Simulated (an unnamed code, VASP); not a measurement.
**Cross-check of LaNi2Ge2 between VASP and the unnamed code**

One calculation is typed for both programs; each brings its own data sets. How far apart do they land? The cell is taken from a series of runs on this material, whose earlier steps may have relaxed, scaled, displaced or heated it; both programs get it as it stands.

Program: the unnamed code. Level of theory: plane waves, with VASP 6.6.1 beside it; PBEsol with D3(BJ). Results are calculated unless marked as measured.

### Step 1. Set-up

The structure is tetragonal, space group I4/mmm (No. 139). The conventional cell has a = 4.107 Å, b = 4.107 Å, c = 9.668 Å, α = 90.00°, β = 90.00°, γ = 90.00°. Nearest to La lie 8 Ni at 3.17 Å and 10 Ge at 3.18 to 3.55 Å. Nearest to Ni lie 4 Ge at 2.34 Å and 4 Ni at 2.90 Å and 4 La at 3.17 Å. Nearest to Ge lie 4 Ni at 2.34 Å and 1 Ge at 2.58 Å and 5 La at 3.18 to 3.55 Å. Farther neighbours are not listed.

### Step 2. VASP: zone-centre phonons, PBEsol with D3(BJ)

Second derivatives magnify differences that forces hide, and they need a tight electronic threshold.

Lines of VASP's logs that name or quote its potential files are left out.

INCAR reads:

```
SYSTEM = LaNi2Ge2
PREC = Accurate
ENCUT = 600
EDIFF = 1E-08
NELM = 200
ISMEAR = 1
SIGMA = 0.15
LREAL = .FALSE.
ALGO = Normal
GGA = PS
IVDW = 12
NBANDS = 36
LASPH = .TRUE.
LORBIT = 11
LWAVE = .FALSE.
LCHARG = .FALSE.
ISIF = 2
IBRION = 6
NFREE = 2
POTIM = 0.015
NSW = 1
GGA_COMPAT = .FALSE.
LMAXMIX = 6
KPAR = 2
```

POSCAR reads:

```
LaNi2Ge2
1.0
   -2.0534694082      2.0534694082      4.8341262063
    2.0534694082     -2.0534694082      4.8341262063
    2.0534694082      2.0534694082     -4.8341262063
La Ni Ge
1 2 2
Direct
    0.0000000000      0.0000000000      0.0000000000
    0.2500000000      0.7500000000      0.5000000000
    0.7500000000      0.2500000000      0.5000000000
    0.6333327697      0.6333327697      0.0000000000
    0.3666672303      0.3666672303      0.0000000000
```

KPOINTS reads:

```
Automatic mesh
0
Gamma
12 12 12
0 0 0
```

Potentials, in the order of the species: La, Ni and Ge_d (PBE family, release 64).

The run is started by

```
> mpirun -np 2 vasp_std
```

Numbers of over 12 decimals in the logs are rounded to 6 here.

Log:

```text
[banner, memory and clock lines left out]
running    2 mpi-ranks, on    1 nodes
 distrk:  each k-point on    1 cores,    2 groups
 distr:  one band on    1 cores,    1 groups

 POSCAR found type information on POSCAR LaNiGe
 POSCAR found :  3 types and       5 ions
|                                                                             |
|               ----> ADVICE to this user running VASP <----                  |
|                                                                             |
|     You enforced a specific xc type in the INCAR file but a different       |
|     [... a line on the potential file left out ...]
|     I HOPE YOU KNOW WHAT YOU ARE DOING!                                     |
|                                                                             |

 LDA part: xc-table for (Slater+PW92), standard interpolation
 POSCAR, INCAR and KPOINTS ok, starting setup
 FFT: planning ... GRIDC
 FFT: planning ... GRID_SOFT
 FFT: planning ... GRID
 WAVECAR not read
 entering main loop
       N       E                     dE             d eps       ncg     rms          rms(c)
DAV:   1     0.569234027855E+03    0.56923E+03   -0.27106E+04 12540   0.407E+03
DAV:   2     0.109391849221E+03   -0.45984E+03   -0.43223E+03 11952   0.735E+02
DAV:   3    -0.186263627686E+02   -0.12802E+03   -0.12233E+03 13080   0.271E+02
DAV:   4    -0.349089805716E+02   -0.16283E+02   -0.15875E+02 19340   0.926E+01
DAV:   5    -0.358290489813E+02   -0.92007E+00   -0.90913E+00 20436   0.246E+01    0.248E+01
DAV:   6    -0.535585614915E+02   -0.17730E+02   -0.32168E+02 16384   0.174E+02    0.518E+01
DAV:   7    -0.339764633873E+02    0.19582E+02   -0.73146E+01 16468   0.991E+01    0.136E+01
DAV:   8    -0.310532982434E+02    0.29232E+01   -0.15868E+01 19348   0.357E+01    0.361E+00
DAV:   9    -0.311023830045E+02   -0.49085E-01   -0.36401E+00 19408   0.994E+00    0.112E+00
DAV:  10    -0.311186061327E+02   -0.16223E-01   -0.26721E-01 20856   0.361E+00    0.636E-01
DAV:  11    -0.311171814997E+02    0.14246E-02   -0.21304E-02 18284   0.135E+00    0.326E-01
DAV:  12    -0.311171636985E+02    0.17801E-04   -0.46466E-03 20888   0.708E-01    0.153E-01
DAV:  13    -0.311172099845E+02   -0.46286E-04   -0.41284E-04 18984   0.141E-01    0.126E-01
DAV:  14    -0.311172091574E+02    0.82709E-06   -0.54797E-04 20348   0.202E-01    0.317E-02
DAV:  15    -0.311172176190E+02   -0.84616E-05   -0.69254E-05 20544   0.671E-02    0.226E-02
DAV:  16    -0.311172272946E+02   -0.96756E-05   -0.56856E-05 21228   0.481E-02    0.104E-02
DAV:  17    -0.311172278573E+02   -0.56270E-06   -0.17785E-05 21420   0.308E-02    0.525E-03
DAV:  18    -0.311172278682E+02   -0.10918E-07   -0.24843E-06 21588   0.102E-02    0.280E-03
DAV:  19    -0.311172279381E+02   -0.69835E-07   -0.50503E-07 22620   0.426E-03    0.192E-03
DAV:  20    -0.311172279344E+02    0.36616E-08   -0.12559E-07 17984   0.356E-03    0.398E-04
DAV:  21    -0.311172279476E+02   -0.13193E-07   -0.24849E-08 14468   0.126E-03    0.230E-04
DAV:  22    -0.311172279382E+02    0.94060E-08   -0.31377E-09  7872   0.679E-04
   1 F= -.33392571E+02 E0= -.33392052E+02  d E =-.155707E-02
[... from here on, the cycles between the ionic steps are left out ...]
   2 F= -.33391784E+02 E0= -.33391265E+02  d E =-.155770E-02
   7 F= -.33391815E+02 E0= -.33391305E+02  d E =-.152956E-02
   8 F= -.33391805E+02 E0= -.33391291E+02  d E =-.154353E-02
   9 F= -.33391805E+02 E0= -.33391291E+02  d E =-.154353E-02
  10 F= -.33391405E+02 E0= -.33390887E+02  d E =-.155363E-02
  11 F= -.33391405E+02 E0= -.33390887E+02  d E =-.155362E-02
  12 F= -.33391278E+02 E0= -.33390704E+02  d E =-.172010E-02
 Finite differences progress:
  Degree of freedom:   6/  6
  Displacement:        1/  2
  Total:              11/ 12
 bond charge predicted
       N       E                     dE             d eps       ncg     rms          rms(c)
DAV:   1    -0.311064390387E+02    0.96491E-02   -0.40369E+00 13844   0.111E+01    0.183E-01
DAV:   2    -0.311171607952E+02   -0.10722E-01   -0.11043E-01 18528   0.401E+00    0.345E-01
DAV:   3    -0.311162098172E+02    0.95098E-03   -0.83955E-03 16968   0.115E+00    0.903E-02
DAV:   4    -0.311161966549E+02    0.13162E-04   -0.88149E-04 19184   0.315E-01    0.484E-02
DAV:   5    -0.311161882925E+02    0.83624E-05   -0.15354E-04 21204   0.169E-01    0.225E-02
DAV:   6    -0.311161858032E+02    0.24894E-05   -0.45396E-05 16096   0.133E-01    0.519E-03
DAV:   7    -0.311161857060E+02    0.97141E-07   -0.58005E-06 17528   0.727E-02    0.177E-03
DAV:   8    -0.311161858623E+02   -0.15626E-06   -0.22961E-06 18920   0.188E-02    0.862E-04
DAV:   9    -0.311161859112E+02   -0.48896E-07   -0.37610E-07 14940   0.867E-03    0.471E-04
DAV:  10    -0.311161859127E+02   -0.15734E-08   -0.75944E-08 12600   0.932E-03
  13 F= -.33391684E+02 E0= -.33391233E+02  d E =-.135199E-02
 Finite differences progress:
  Degree of freedom:   6/  6
  Displacement:        2/  2
  Total:              12/ 12
```

Parts of OUTCAR (step 2):

```text
ion  position               nearest neighbor table
   1  0.000  0.000  0.000-   3 3.17   2 3.17   2 3.17   3 3.17   2 3.17   3 3.17   3 3.17   2 3.17
                             4 3.18   5 3.18   4 3.18   5 3.18   4 3.18   5 3.18   4 3.18   5 3.18
   2  0.250  0.750  0.500-   5 2.34   4 2.34   5 2.34   4 2.34   3 2.90   3 2.90   3 2.90   3 2.90
                             1 3.17   1 3.17   1 3.17   1 3.17
   3  0.750  0.250  0.500-   5 2.34   4 2.34   5 2.34   4 2.34   2 2.90   2 2.90   2 2.90   2 2.90
                             1 3.17   1 3.17   1 3.17   1 3.17
   4  0.633  0.633  0.000-   2 2.34   3 2.34   2 2.34   3 2.34   5 2.58   1 3.18   1 3.18   1 3.18
                             1 3.18
   5  0.367  0.367  0.000-   2 2.34   3 2.34   2 2.34   3 2.34   4 2.58   1 3.18   1 3.18   1 3.18
                             1 3.18

  LATTYP: Found a body centered tetragonal cell.
 ALAT       =     4.1069388164
 C/A-ratio  =     2.3541262348

 Subroutine GETGRP returns: Found 16 space group operations
 (whereof 16 operations were pure point group operations)

The static configuration has the point symmetry D_4h.

 Found    163 irreducible k-points:

   k-points           NKPTS =    163   k-points in BZ     NKDIM =    163   number of bands    NBANDS=     36

   dimension x,y,z NGX =    48 NGY =   48 NGZ =   48
   dimension x,y,z NGXF=    96 NGYF=   96 NGZF=   96

   ENCUT  =  600.0 eV  44.10 Ry    6.64 a.u.  11.26 11.26 11.26*2*pi/ulx,y,z

   NELECT =      59.0000    total number of electrons

 k-points in reciprocal lattice and weights: Automatic mesh
   0.00000000  0.00000000  0.00000000       0.001
   0.08333333  0.00000000  0.00000000       0.005
   0.16666667 -0.00000000  0.00000000       0.005
   0.25000000  0.00000000  0.00000000       0.005
   0.33333333  0.00000000  0.00000000       0.005
   0.41666667  0.00000000 -0.00000000       0.005
   0.50000000  0.00000000  0.00000000       0.002
   0.08333333  0.08333333  0.00000000       0.005
   0.16666667  0.08333333  0.00000000       0.009
[...]
-----------------------------------------------------------------------------------
    total drift:                                0.000000      0.000000      0.000472

  FREE ENERGIE OF THE ION-ELECTRON SYSTEM (eV)
  ---------------------------------------------------
  free  energy   TOTEN  =       -33.3916840168 eV

  energy  without entropy=      -33.3903320267  energy(sigma->0) =      -33.39123335

 Eigenvectors and eigenvalues of the dynamical matrix
 ----------------------------------------------------

   1 f  =    7.719957 THz    48.505919 2PiTHz  257.510039 cm-1    31.927161 meV
             X         Y         Z           dx          dy          dz
      0.000000  0.000000  0.000000    -0.077549    0.056535   -0.000000
      2.053469  0.000000  2.417063    -0.395238    0.288137   -0.000000
      0.000000  2.053469  2.417063    -0.395238    0.288137    0.000000
      0.000000  0.000000  6.123221     0.408978   -0.298154    0.000000
      0.000000  0.000000  3.545031     0.408978   -0.298154   -0.000000

   2 f  =    7.719957 THz    48.505919 2PiTHz  257.510039 cm-1    31.927161 meV
             X         Y         Z           dx          dy          dz
      0.000000  0.000000  0.000000     0.056535    0.077549    0.000000
      2.053469  0.000000  2.417063     0.288137    0.395238    0.000000
      0.000000  2.053469  2.417063     0.288137    0.395238   -0.000000
      0.000000  0.000000  6.123221    -0.298154   -0.408978    0.000000
      0.000000  0.000000  3.545031    -0.298154   -0.408978   -0.000000

   3 f  =    7.712856 THz    48.461302 2PiTHz  257.273176 cm-1    31.897794 meV
             X         Y         Z           dx          dy          dz
      0.000000  0.000000  0.000000     0.000000   -0.000000    0.000000
      2.053469  0.000000  2.417063     0.112393    0.423651   -0.000000
      0.000000  2.053469  2.417063    -0.112393   -0.423651   -0.000000
      0.000000  0.000000  6.123221     0.142284   -0.536324   -0.000000
      0.000000  0.000000  3.545031    -0.142284    0.536324    0.000000

   4 f  =    7.712856 THz    48.461302 2PiTHz  257.273176 cm-1    31.897794 meV
             X         Y         Z           dx          dy          dz
      0.000000  0.000000  0.000000     0.000000    0.000000    0.000000
      2.053469  0.000000  2.417063     0.423651   -0.112393   -0.000000
      0.000000  2.053469  2.417063    -0.423651    0.112393   -0.000000
      0.000000  0.000000  6.123221     0.536324    0.142284    0.000000
      0.000000  0.000000  3.545031    -0.536324   -0.142284   -0.000000

   5 f  =    6.863924 THz    43.127305 2PiTHz  228.955850 cm-1    28.386895 meV
             X         Y         Z           dx          dy          dz
      0.000000  0.000000  0.000000     0.000000   -0.000000    0.066352
      2.053469  0.000000  2.417063    -0.000000    0.000000   -0.546725
      0.000000  2.053469  2.417063    -0.000000   -0.000000   -0.546725
      0.000000  0.000000  6.123221    -0.000000   -0.000000    0.445971
      0.000000  0.000000  3.545031     0.000000    0.000000    0.445971

   6 f  =    6.494712 THz    40.807478 2PiTHz  216.640267 cm-1    26.859958 meV
             X         Y         Z           dx          dy          dz
      0.000000  0.000000  0.000000    -0.000000    0.000000    0.000000
      2.053469  0.000000  2.417063    -0.000000    0.000000   -0.000000
      0.000000  2.053469  2.417063     0.000000    0.000000   -0.000000
      0.000000  0.000000  6.123221    -0.000000    0.000000   -0.707107
      0.000000  0.000000  3.545031     0.000000   -0.000000    0.707107

   7 f  =    5.153972 THz    32.383360 2PiTHz  171.917997 cm-1    21.315105 meV
             X         Y         Z           dx          dy          dz
      0.000000  0.000000  0.000000    -0.000000   -0.000000   -0.000000
      2.053469  0.000000  2.417063     0.000000    0.000000   -0.707107
      0.000000  2.053469  2.417063    -0.000000    0.000000    0.707107
      0.000000  0.000000  6.123221    -0.000000    0.000000    0.000000
      0.000000  0.000000  3.545031    -0.000000    0.000000   -0.000000

   8 f  =    4.266231 THz    26.805521 2PiTHz  142.306155 cm-1    17.643707 meV
             X         Y         Z           dx          dy          dz
      0.000000  0.000000  0.000000    -0.775622   -0.210922   -0.000000
      2.053469  0.000000  2.417063     0.326153    0.088694    0.000000
      0.000000  2.053469  2.417063     0.326153    0.088694    0.000000
      0.000000  0.000000  6.123221     0.241660    0.065717    0.000000
      0.000000  0.000000  3.545031     0.241660    0.065717    0.000000

   9 f  =    4.266231 THz    26.805521 2PiTHz  142.306155 cm-1    17.643707 meV
             X         Y         Z           dx          dy          dz
      0.000000  0.000000  0.000000     0.210922   -0.775622    0.000000
      2.053469  0.000000  2.417063    -0.088694    0.326153   -0.000000
      0.000000  2.053469  2.417063    -0.088694    0.326153   -0.000000
      0.000000  0.000000  6.123221    -0.065717    0.241660   -0.000000
      0.000000  0.000000  3.545031    -0.065717    0.241660   -0.000000

  10 f  =    4.225247 THz    26.548011 2PiTHz  140.939074 cm-1    17.474210 meV
             X         Y         Z           dx          dy          dz
      0.000000  0.000000  0.000000     0.000000   -0.000000   -0.806400
      2.053469  0.000000  2.417063    -0.000000    0.000000    0.233845
      0.000000  2.053469  2.417063    -0.000000    0.000000    0.233845
      0.000000  0.000000  6.123221    -0.000000    0.000000    0.346664
      0.000000  0.000000  3.545031    -0.000000    0.000000    0.346664

  11 f  =    0.920403 THz     5.783060 2PiTHz   30.701323 cm-1     3.806477 meV
             X         Y         Z           dx          dy          dz
      0.000000  0.000000  0.000000     0.000000    0.000000   -0.000000
      2.053469  0.000000  2.417063     0.300470   -0.466482   -0.000000
      0.000000  2.053469  2.417063    -0.300470    0.466482   -0.000000
      0.000000  0.000000  6.123221    -0.237346   -0.368482   -0.000000
      0.000000  0.000000  3.545031     0.237346    0.368482   -0.000000

  12 f  =    0.920403 THz     5.783060 2PiTHz   30.701323 cm-1     3.806477 meV
             X         Y         Z           dx          dy          dz
      0.000000  0.000000  0.000000     0.000000    0.000000    0.000000
      2.053469  0.000000  2.417063    -0.466482   -0.300470    0.000000
      0.000000  2.053469  2.417063     0.466482    0.300470    0.000000
      0.000000  0.000000  6.123221     0.368482   -0.237346    0.000000
      0.000000  0.000000  3.545031    -0.368482    0.237346    0.000000

  13 f/i=    0.003329 THz     0.020917 2PiTHz    0.111044 cm-1     0.013768 meV
             X         Y         Z           dx          dy          dz
      0.000000  0.000000  0.000000    -0.000000   -0.000000    0.587637
      2.053469  0.000000  2.417063    -0.000000   -0.000000    0.382633
      0.000000  2.053469  2.417063    -0.000000   -0.000000    0.382633
      0.000000  0.000000  6.123221    -0.000000   -0.000000    0.425363
      0.000000  0.000000  3.545031    -0.000000   -0.000000    0.425363

  14 f/i=    0.005612 THz     0.035260 2PiTHz    0.187191 cm-1     0.023209 meV
             X         Y         Z           dx          dy          dz
      0.000000  0.000000  0.000000    -0.443516   -0.384715   -0.000000
      2.053469  0.000000  2.417063    -0.289156   -0.250819   -0.000000
      0.000000  2.053469  2.417063    -0.289156   -0.250819   -0.000000
      0.000000  0.000000  6.123221    -0.321490   -0.278867   -0.000000
      0.000000  0.000000  3.545031    -0.321490   -0.278867   -0.000000

  15 f/i=    0.005612 THz     0.035260 2PiTHz    0.187191 cm-1     0.023209 meV
             X         Y         Z           dx          dy          dz
      0.000000  0.000000  0.000000     0.384715   -0.443516   -0.000000
      2.053469  0.000000  2.417063     0.250819   -0.289156   -0.000000
      0.000000  2.053469  2.417063     0.250819   -0.289156   -0.000000
      0.000000  0.000000  6.123221     0.278867   -0.321490   -0.000000
      0.000000  0.000000  3.545031     0.278867   -0.321490   -0.000000

 ELASTIC MODULI CONTR FROM IONIC RELAXATION (kBar)
 Direction    XX          YY          ZZ          XY          YZ          ZX
 --------------------------------------------------------------------------------
 XX        -356.1068    120.9967    -33.8667      0.0000     -0.0000     -0.0000
 YY         120.9967   -356.1068    -33.8667      0.0000      0.0000      0.0000
 ZZ         -33.8667    -33.8667     -9.7567      0.0000      0.0000     -0.0000
 XY           0.0000      0.0000      0.0000      0.0000      0.0000      0.0000
 YZ          -0.0000      0.0000      0.0000      0.0000  -1810.9071      0.0000
 ZX          -0.0000      0.0000     -0.0000      0.0000      0.0000  -1810.9084
 --------------------------------------------------------------------------------

 total charge
# of ion       s       p       d       f       tot
--------------------------------------------------
    1        2.036   5.645   0.794   0.136   8.612
    2        0.482   0.512   8.436   0.000   9.430
    3        0.482   0.512   8.436   0.000   9.430
    4        1.121   1.332  10.073   0.000  12.527
    5        1.121   1.332  10.073   0.000  12.527
--------------------------------------------------
tot          5.243   9.333  37.813   0.136  52.525
```

This run has no spin polarisation, so a moment on Ni, if there is one, isn't seen. Its electron count is odd, so without a moment it is a metal by construction. The last energy, forces, stress and levels in OUTCAR belong to the last displaced cell, not to the cell of POSCAR. Dispersion corrections of this kind ignore metallic screening and tend to overbind metals.

Levels, forces or a CONTCAR printed for this step are those of its last displaced cell, not of the structure at rest.

(Continued in part 2 of 2.)

[Lines on the potential files, build, host, timing and source positions are cut from VASP's logs without a mark.]

[Logs are printed without paths, hosts, clocks, repeated set-up lines and the standing remarks that a program may print on its own settings, such as how far it seeks lower states.]

[Hosts, paths, dates, database ids (printed as entryN), source tags and the programs' standing remarks are cut or masked in the printed files.]

[VASP runs that did not converge can be left out without a line of their own.]
